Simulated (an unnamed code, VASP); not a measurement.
# AlAs in two plane-wave programs

One calculation is typed for both programs; each brings its own data sets and cutoff. How far apart do they land? The cell is taken from a series of VASP runs on this material, whose earlier steps may have relaxed, scaled or displaced it; both programs get it as it stands.

Program: the unnamed code. Level of theory: plane waves, with VASP 6.6.1 beside it; zone-centre phonons at PBEsol. Results are calculated unless marked as measured.

### Step 1. Set-up

The structure is cubic, space group F-43m (No. 216). The conventional cell has a = 5.661 Å, b = 5.661 Å, c = 5.661 Å, α = 90.00°, β = 90.00°, γ = 90.00°. Al has 4 As at 2.45 Å nearest. Nearest to As lie 4 Al at 2.45 Å. Farther neighbours are not listed.

### Step 2. VASP: zone-centre phonons, PBEsol

Second derivatives magnify differences that forces hide, and they need a tight electronic threshold.

Lines of VASP's logs that name or quote its potential files are left out.

File INCAR:

```
SYSTEM = AlAs
PREC = Accurate
ENCUT = 400
EDIFF = 1E-08
NELM = 100
ISMEAR = 0
SIGMA = 0.02
LREAL = .FALSE.
ALGO = Normal
GGA = PS
NBANDS = 10
LORBIT = 11
LWAVE = .FALSE.
LCHARG = .FALSE.
KPAR = 4
IBRION = 8
LEPSILON = .TRUE.
```

File POSCAR:

```
AlAs
1.0
    0.0000000000      2.8304000000      2.8304000000
    2.8304000000      0.0000000000      2.8304000000
    2.8304000000      2.8304000000      0.0000000000
Al As
1 1
Direct
    0.0000000000      0.0000000000      0.0000000000
    0.2500000000      0.2500000000      0.2500000000
```

File KPOINTS:

```
Automatic mesh
0
Gamma
12 12 12
0 0 0
```

PAW data sets: Al and As (PBE family, release 64).

Run with:

```sh
$ mpirun -np 4 vasp_std
```

Numbers of over 12 decimals in the logs are rounded to 6 here.

Output:

```text
[banner, memory and clock lines left out]
running    4 mpi-ranks, on    1 nodes
 distrk:  each k-point on    1 cores,    4 groups
 distr:  one band on    1 cores,    1 groups

 POSCAR found type information on POSCAR AlAs
 POSCAR found :  2 types and       2 ions
|                                                                             |
|               ----> ADVICE to this user running VASP <----                  |
|                                                                             |
|     You enforced a specific xc type in the INCAR file but a different       |
|     [... a line on the potential file left out ...]
|     I HOPE YOU KNOW WHAT YOU ARE DOING!                                     |
|                                                                             |

 LDA part: xc-table for (Slater+PW92), standard interpolation
 POSCAR, INCAR and KPOINTS ok, starting setup
 FFT: planning ... GRIDC
 FFT: planning ... GRID_SOFT
 FFT: planning ... GRID
 WAVECAR not read
 entering main loop
       N       E                     dE             d eps       ncg     rms          rms(c)
DAV:   1     0.104562621255E+02    0.10456E+02   -0.26080E+03  1456   0.477E+02
DAV:   2    -0.957095161055E+01   -0.20027E+02   -0.19022E+02  1882   0.824E+01
DAV:   3    -0.103268363863E+02   -0.75588E+00   -0.75508E+00  1800   0.168E+01
DAV:   4    -0.103318727410E+02   -0.50364E-02   -0.50360E-02  1748   0.163E+00
DAV:   5    -0.103319513219E+02   -0.78581E-04   -0.78581E-04  1706   0.191E-01    0.327E+00
DAV:   6    -0.101123119922E+02    0.21964E+00   -0.36294E-01  1548   0.232E+00    0.187E+00
DAV:   7    -0.100653797334E+02    0.46932E-01   -0.17696E-01  1692   0.173E+00    0.655E-01
DAV:   8    -0.100636245735E+02    0.17552E-02   -0.11110E-02  1546   0.522E-01    0.923E-02
DAV:   9    -0.100636414719E+02   -0.16898E-04   -0.49077E-04  1616   0.127E-01    0.453E-02
DAV:  10    -0.100636880650E+02   -0.46593E-04   -0.58606E-05  1648   0.450E-02    0.638E-03
DAV:  11    -0.100636897182E+02   -0.16532E-05   -0.44806E-06  1760   0.110E-02    0.520E-03
DAV:  12    -0.100636896098E+02    0.10837E-06   -0.17648E-06  1584   0.582E-03    0.315E-03
DAV:  13    -0.100636896081E+02    0.17238E-08   -0.16261E-07  1588   0.194E-03    0.121E-03
DAV:  14    -0.100636896191E+02   -0.11010E-07   -0.35756E-08  1562   0.856E-04    0.180E-04
DAV:  15    -0.100636896156E+02    0.35098E-08   -0.52634E-10   792   0.163E-04
   1 F= -.10063690E+02 E0= -.10063690E+02  d E =-.725985E-31
 Linear response reoptimize wavefunctions to high precision
DAV:   1    -0.100636896133E+02    0.23196E-08   -0.73919E-11   896   0.551E-05
DAV:   2    -0.100636896133E+02   -0.37573E-10   -0.52353E-12   790   0.205E-05
 Linear response G [H, r] |phi>, progress :
  Direction:   1
       N       E                     dE             d eps       ncg     rms
RMM:   1    -0.453733270241E+02   -0.45373E+02    0.27295E+01  3683   0.447E+01
RMM:   2    -0.358772750086E+02    0.94961E+01   -0.30372E+00  2368   0.112E+01
RMM:   3    -0.359211278356E+02   -0.43853E-01    0.12815E-02  2404   0.150E+00
RMM:   4    -0.359277151239E+02   -0.65873E-02    0.73487E-03  2558   0.244E-01
RMM:   5    -0.359285621508E+02   -0.84703E-03    0.21855E-04  2542   0.475E-02
RMM:   6    -0.359285853771E+02   -0.23226E-04    0.40784E-05  2635   0.106E-02
RMM:   7    -0.359285901049E+02   -0.47279E-05   -0.62676E-06  2639   0.263E-03
RMM:   8    -0.359285899065E+02    0.19839E-06   -0.11459E-05  2744   0.876E-04
RMM:   9    -0.359285900060E+02   -0.99524E-07   -0.24097E-06  2457   0.458E-04
RMM:  10    -0.359285897417E+02    0.26433E-06    0.75850E-06  1926   0.360E-04
RMM:  11    -0.359285895286E+02    0.21308E-06   -0.15909E-05  1522   0.342E-04
RMM:  12    -0.359285894388E+02    0.89867E-07   -0.14902E-05  1341   0.338E-04
RMM:  13    -0.359285890650E+02    0.37377E-06    0.26506E-06  1100   0.337E-04
 Linear response G [H, r] |phi>, progress :
  Direction:   2
       N       E                     dE             d eps       ncg     rms
RMM:   1    -0.467982143736E+02   -0.46798E+02   -0.18183E+01  3653   0.433E+01
RMM:   2    -0.377931824816E+02    0.90050E+01   -0.25151E+00  2357   0.107E+01
RMM:   3    -0.378435291863E+02   -0.50347E-01    0.21925E-02  2425   0.141E+00
RMM:   4    -0.378500894825E+02   -0.65603E-02    0.74365E-03  2573   0.232E-01
RMM:   5    -0.378509320760E+02   -0.84259E-03    0.22364E-04  2560   0.455E-02
RMM:   6    -0.378509550842E+02   -0.23008E-04    0.43806E-05  2641   0.999E-03
RMM:   7    -0.378509595822E+02   -0.44980E-05    0.19199E-06  2646   0.251E-03
RMM:   8    -0.378509587974E+02    0.78479E-06    0.17262E-05  2734   0.876E-04
RMM:   9    -0.378509597054E+02   -0.90807E-06   -0.15293E-05  2443   0.495E-04
RMM:  10    -0.378509599208E+02   -0.21537E-06   -0.27362E-05  1830   0.409E-04
[...]
RMM:   3    -0.229302599118E+02   -0.79428E-02   -0.60132E-02  2374   0.135E+00
RMM:   4    -0.229305176507E+02   -0.25774E-03   -0.11974E-03  2506   0.222E-01
RMM:   5    -0.229305339629E+02   -0.16312E-04   -0.50704E-05  2528   0.428E-02
RMM:   6    -0.229305345864E+02   -0.62357E-06   -0.35292E-06  2609   0.101E-02
RMM:   7    -0.229305346384E+02   -0.51947E-07   -0.17053E-06  2620   0.252E-03
RMM:   8    -0.229305346312E+02    0.71526E-08   -0.56810E-06  2615   0.826E-04
[...]
Linear response to external field, progress :
  Direction:   1
       N       E                     dE             d eps       ncg     rms          rms(c)
RMM:   1    -0.112805921289E+01   -0.11281E+01   -0.47723E+00 12775   0.320E+00
RMM:   2    -0.115266502618E+01   -0.24606E-01   -0.11960E-02  9121   0.557E-01    0.146E+00
RMM:   3    -0.110424004406E+01    0.48425E-01   -0.35452E-02  9162   0.841E-01    0.812E-01
RMM:   4    -0.114404357344E+01   -0.39804E-01   -0.36093E-02  9151   0.897E-01    0.155E-01
RMM:   5    -0.116051499401E+01   -0.16471E-01   -0.10733E-03  9266   0.203E-01    0.223E-02
RMM:   6    -0.116106461062E+01   -0.54962E-03   -0.28433E-05  9559   0.305E-02    0.133E-02
RMM:   7    -0.116172327474E+01   -0.65866E-03   -0.69755E-06  9344   0.168E-02    0.117E-03
RMM:   8    -0.116173321351E+01   -0.99388E-05   -0.22621E-07  9981   0.200E-03    0.461E-04
RMM:   9    -0.116172970649E+01    0.35070E-05   -0.10177E-09  9672   0.851E-04    0.926E-05
RMM:  10    -0.116173229384E+01   -0.25873E-05    0.73139E-08  9492   0.158E-04    0.483E-05
RMM:  11    -0.116173118412E+01    0.11097E-05   -0.11811E-07  6493   0.551E-05    0.300E-06
 change of polarisation eV/A/(eV/A) component  1 :     2.136     0.593     0.347
 dielectric tensor                  component  1 :     9.523     2.367     1.384
 Linear response to external field, progress :
  Direction:   2
       N       E                     dE             d eps       ncg     rms          rms(c)
RMM:   1    -0.112801719822E+01   -0.11280E+01   -0.47719E+00 12777   0.320E+00
RMM:   2    -0.115266485523E+01   -0.24648E-01   -0.11960E-02  9118   0.557E-01    0.146E+00
RMM:   3    -0.110423897492E+01    0.48426E-01   -0.35450E-02  9163   0.841E-01    0.812E-01
RMM:   4    -0.114404329098E+01   -0.39804E-01   -0.36089E-02  9149   0.897E-01    0.155E-01
RMM:   5    -0.116051588520E+01   -0.16473E-01   -0.10737E-03  9264   0.203E-01    0.223E-02
RMM:   6    -0.116106508525E+01   -0.54920E-03   -0.28510E-05  9564   0.305E-02    0.133E-02
RMM:   7    -0.116172387976E+01   -0.65879E-03   -0.70152E-06  9341   0.168E-02    0.117E-03
RMM:   8    -0.116173380521E+01   -0.99255E-05   -0.23544E-07  9993   0.200E-03    0.461E-04
RMM:   9    -0.116173030161E+01    0.35036E-05   -0.18344E-08  9678   0.850E-04    0.930E-05
RMM:  10    -0.116173289233E+01   -0.25907E-05    0.35180E-08  9491   0.158E-04    0.483E-05
RMM:  11    -0.116173182902E+01    0.10633E-05   -0.30345E-08  6425   0.544E-05    0.501E-06
 change of polarisation eV/A/(eV/A) component  2 :     0.490     2.136     0.370
 dielectric tensor                  component  2 :     1.957     9.523     1.478
 Linear response to external field, progress :
  Direction:   3
       N       E                     dE             d eps       ncg     rms          rms(c)
RMM:   1    -0.112842768023E+01   -0.11284E+01   -0.47760E+00 12775   0.320E+00
RMM:   2    -0.115266576376E+01   -0.24238E-01   -0.11935E-02  9122   0.557E-01    0.146E+00
RMM:   3    -0.110424017127E+01    0.48426E-01   -0.35433E-02  9165   0.841E-01    0.812E-01
RMM:   4    -0.114404524592E+01   -0.39805E-01   -0.36081E-02  9150   0.897E-01    0.155E-01
RMM:   5    -0.116051488564E+01   -0.16470E-01   -0.10732E-03  9268   0.203E-01    0.223E-02
RMM:   6    -0.116106543591E+01   -0.55055E-03   -0.28468E-05  9574   0.305E-02    0.133E-02
RMM:   7    -0.116172385757E+01   -0.65842E-03   -0.69868E-06  9331   0.168E-02    0.117E-03
RMM:   8    -0.116173381074E+01   -0.99532E-05   -0.22711E-07  9980   0.200E-03    0.461E-04
RMM:   9    -0.116173030900E+01    0.35017E-05   -0.12575E-08  9677   0.850E-04    0.930E-05
RMM:  10    -0.116173289858E+01   -0.25896E-05    0.53710E-08  9472   0.158E-04    0.482E-05
RMM:  11    -0.116173183455E+01    0.10640E-05   -0.46678E-08  6497   0.546E-05    0.492E-06
 change of polarisation eV/A/(eV/A) component  3 :     0.412     0.528     2.136
 dielectric tensor                  component  3 :     1.646     2.106     9.523
 Linear response DOF=           2
 Linear response progress:
  Degree of freedom:   1/  2
       N       E                     dE             d eps       ncg     rms          rms(c)
RMM:   1    -0.701243526087E-02   -0.70124E-02    0.13028E-03 13305   0.535E-01
RMM:   2    -0.594202797091E-02    0.10704E-02   -0.40826E-04  8715   0.133E-01    0.479E-02
RMM:   3    -0.588489067000E-02    0.57137E-04   -0.15451E-05  9232   0.275E-02    0.295E-02
RMM:   4    -0.583838094172E-02    0.46510E-04    0.85790E-06  8929   0.230E-02    0.224E-03
RMM:   5    -0.583171840960E-02    0.66625E-05    0.13092E-06  9474   0.320E-03    0.832E-04
RMM:   6    -0.582803557093E-02    0.36828E-05    0.36865E-07  9374   0.118E-03    0.290E-04
RMM:   7    -0.582754565462E-02    0.48992E-06    0.24084E-07  9492   0.334E-04    0.682E-05
RMM:   8    -0.582755618446E-02   -0.10530E-07    0.49545E-09  9691   0.712E-05    0.272E-05
RMM:   9    -0.582755709244E-02   -0.90798E-09   -0.26368E-08  9686   0.307E-05    0.400E-06
 first order change of Fermi-energy  -0.18521E-01
 force on displaced ion       1 direction 1 :  -9.345   0.000   0.000
 Born effective charge ion    1 direction 1 :   2.135   0.000   0.000
 Linear response progress:
  Degree of freedom:   2/  2
       N       E                     dE             d eps       ncg     rms          rms(c)
RMM:   1    -0.448012094535E-01   -0.44801E-01    0.86931E-02 12741   0.116E+00
RMM:   2    -0.449539076937E-01   -0.15270E-03   -0.71841E-04  8919   0.191E-01    0.860E-02
RMM:   3    -0.451307928904E-01   -0.17689E-03   -0.39700E-05  9232   0.416E-02    0.491E-02
RMM:   4    -0.455301460949E-01   -0.39935E-03   -0.38135E-05  9052   0.382E-02    0.627E-03
RMM:   5    -0.455265611142E-01    0.35850E-05    0.19327E-06  9450   0.750E-03    0.212E-03
RMM:   6    -0.455218091435E-01    0.47520E-05    0.79511E-08  9706   0.107E-03    0.131E-03
RMM:   7    -0.455182983809E-01    0.35108E-05    0.44222E-08  9573   0.544E-04    0.170E-04
RMM:   8    -0.455179492924E-01    0.34909E-06    0.14670E-08  9891   0.131E-04    0.321E-05
RMM:   9    -0.455180504825E-01   -0.10119E-06   -0.16498E-08  9830   0.503E-05    0.670E-06
RMM:  10    -0.455180610346E-01   -0.10552E-07   -0.16024E-08 10469   0.202E-05    0.419E-06
RMM:  11    -0.455180659222E-01   -0.48877E-08   -0.89361E-09  9396   0.164E-05    0.126E-06
 first order change of Fermi-energy   0.18723E-01
 force on displaced ion       2 direction 1 :  -9.345   0.000   0.000
 Born effective charge ion    2 direction 1 :  -2.141   0.000   0.000
 Born effective charges drift removed
 Linear response finished
```

OUTCAR, selected parts (step 2):

```text
ion  position               nearest neighbor table
   1  0.000  0.000  0.000-   2 2.45   2 2.45   2 2.45   2 2.45
   2  0.250  0.250  0.250-   1 2.45   1 2.45   1 2.45   1 2.45

  LATTYP: Found a face centered cubic cell.
 ALAT       =     5.6608000000

 Subroutine GETGRP returns: Found 24 space group operations
 (whereof 24 operations were pure point group operations)

The static configuration has the point symmetry T_d .

 Found     72 irreducible k-points:

   k-points           NKPTS =     72   k-points in BZ     NKDIM =     72   number of bands    NBANDS=     10

   dimension x,y,z NGX =    28 NGY =   28 NGZ =   28
   dimension x,y,z NGXF=    56 NGYF=   56 NGZF=   56

   ENCUT  =  400.0 eV  29.40 Ry    5.42 a.u.   6.53  6.53  6.53*2*pi/ulx,y,z

   NELECT =       8.0000    total number of electrons

 k-points in reciprocal lattice and weights: Automatic mesh
   0.00000000  0.00000000  0.00000000       0.001
   0.08333333  0.00000000  0.00000000       0.005
   0.16666667  0.00000000  0.00000000       0.005
   0.25000000  0.00000000  0.00000000       0.005
   0.33333333  0.00000000  0.00000000       0.005
   0.41666667  0.00000000  0.00000000       0.005
   0.50000000  0.00000000  0.00000000       0.002
   0.08333333  0.08333333  0.00000000       0.003
   0.16666667  0.08333333  0.00000000       0.014
[...]
-0.33333333  0.50000000  0.16666667       0.007
  -0.25000000  0.50000000  0.25000000       0.003

 average (electrostatic) potential at core
       1 -75.9411       2 -49.4190

  Total        0.2287505      0.2287505      0.2287505      0.0000000      0.0000000      0.0000000
  in kB        8.0816358      8.0816358      8.0816358      0.0000000      0.0000000      0.0000000
  external PRESSURE =       8.0816358 kB  Pullay stress =       0.0000000 kB

  energy-cutoff  :      400.00
  volume of cell :       45.35
      direct lattice vectors                 reciprocal lattice vectors
     0.000000000  2.830400000  2.830400000    -0.176653477  0.176653477  0.176653477
     2.830400000  0.000000000  2.830400000     0.176653477 -0.176653477  0.176653477
     2.830400000  2.830400000  0.000000000     0.176653477  0.176653477 -0.176653477

 POSITION                                       TOTAL-FORCE (eV/Angst)
 -----------------------------------------------------------------------------------
      0.00000      0.00000      0.00000         0.000000      0.000000      0.000000
      1.41520      1.41520      1.41520        -0.000000     -0.000000     -0.000000
 -----------------------------------------------------------------------------------
    total drift:                                0.000000      0.000000      0.000000

 MACROSCOPIC STATIC DIELECTRIC TENSOR (including local field effects in DFT)
 ------------------------------------------------------
           9.523381    -0.000000     0.000000
          -0.000000     9.523381    -0.000000
           0.000000    -0.000000     9.523381
 ------------------------------------------------------

 PIEZOELECTRIC TENSOR (including local field effects)  for field in x, y, z        (C/m^2)
          XX          YY          ZZ          XY          YZ          ZX
  --------------------------------------------------------------------------------
  x    -0.00000     0.00000     0.00000    -0.00000    -0.66477     0.00000
  y     0.00000    -0.00000     0.00000     0.00000    -0.00000    -0.66477
  z     0.00000     0.00000    -0.00000    -0.66477     0.00000    -0.00000

 BORN EFFECTIVE CHARGES (including local field effects) (in |e|, cummulative output)
 ---------------------------------------------------------------------------------
 ion    1
    1     2.13632    -0.00000     0.00000
    2     0.00000     2.13632     0.00000
    3     0.00000     0.00000     2.13632
 ion    2
    1    -2.13632     0.00000     0.00000
    2    -0.00000    -2.13632    -0.00000
    3    -0.00000    -0.00000    -2.13632

 Eigenvectors and eigenvalues of the dynamical matrix
 ----------------------------------------------------

   1 f  =   10.730000 THz    67.418579 2PiTHz  357.914277 cm-1    44.375695 meV
             X         Y         Z           dx          dy          dz
      0.000000  0.000000  0.000000    -0.857448    0.000000    0.000000
      1.415200  1.415200  1.415200     0.514570    0.000000    0.000000

   2 f  =   10.730000 THz    67.418579 2PiTHz  357.914277 cm-1    44.375695 meV
             X         Y         Z           dx          dy          dz
      0.000000  0.000000  0.000000     0.000000    0.000000   -0.857448
      1.415200  1.415200  1.415200     0.000000    0.000000    0.514570

   3 f  =   10.730000 THz    67.418579 2PiTHz  357.914277 cm-1    44.375695 meV
             X         Y         Z           dx          dy          dz
      0.000000  0.000000  0.000000     0.000000   -0.857448   -0.000000
      1.415200  1.415200  1.415200     0.000000    0.514570    0.000000

   4 f/i=    0.000133 THz     0.000834 2PiTHz    0.004426 cm-1     0.000549 meV
             X         Y         Z           dx          dy          dz
      0.000000  0.000000  0.000000     0.000000   -0.374150    0.353262
      1.415200  1.415200  1.415200     0.000000   -0.623461    0.588654

   5 f/i=    0.000133 THz     0.000834 2PiTHz    0.004426 cm-1     0.000549 meV
             X         Y         Z           dx          dy          dz
      0.000000  0.000000  0.000000    -0.514570    0.000000    0.000000
      1.415200  1.415200  1.415200    -0.857448    0.000000    0.000000

   6 f/i=    0.000133 THz     0.000834 2PiTHz    0.004426 cm-1     0.000549 meV
             X         Y         Z           dx          dy          dz
      0.000000  0.000000  0.000000     0.000000   -0.353262   -0.374150
      1.415200  1.415200  1.415200     0.000000   -0.588654   -0.623461

 MACROSCOPIC STATIC DIELECTRIC TENSOR IONIC CONTRIBUTION
 ------------------------------------------------------
           1.948685    -0.000000     0.000000
          -0.000000     1.948685     0.000000
           0.000000     0.000000     1.948685
 ------------------------------------------------------

 ELASTIC MODULI CONTR FROM IONIC RELAXATION (kBar)
 Direction    XX          YY          ZZ          XY          YZ          ZX
 --------------------------------------------------------------------------------
 XX          -0.0000      0.0000      0.0000     -0.0000      0.0000      0.0000
 YY           0.0000     -0.0000      0.0000     -0.0000     -0.0000     -0.0000
 ZZ           0.0000      0.0000     -0.0000      0.0000     -0.0000      0.0000
 XY          -0.0000     -0.0000      0.0000   -248.4968      0.0000      0.0000
 YZ           0.0000     -0.0000     -0.0000      0.0000   -248.4968      0.0000
 ZX           0.0000     -0.0000      0.0000      0.0000      0.0000   -248.4968
 --------------------------------------------------------------------------------

 PIEZOELECTRIC TENSOR IONIC CONTR  for field in x, y, z        (C/m^2)
          XX          YY          ZZ          XY          YZ          ZX
  --------------------------------------------------------------------------------
  x    -0.00000     0.00000     0.00000     0.00000     0.65479    -0.00000
  y    -0.00000     0.00000    -0.00000     0.00000     0.00000     0.65479
  z     0.00000     0.00000    -0.00000     0.65479     0.00000     0.00000
```

The dielectric response converges more slowly with the mesh than energies do, so tensor and charges may still move on a finer one.

(Continued in part 2 of 2.)

[Lines on the potential files, build, host, timing and source positions are cut from VASP's logs without a mark.]

[Logs are printed without paths, hosts, clocks, repeated set-up lines and the standing remarks that a program may print on its own settings, such as how far it seeks lower states.]

[Hosts, paths, dates, database ids (printed as entryN), source tags and the programs' standing remarks are cut or masked in the printed files.]
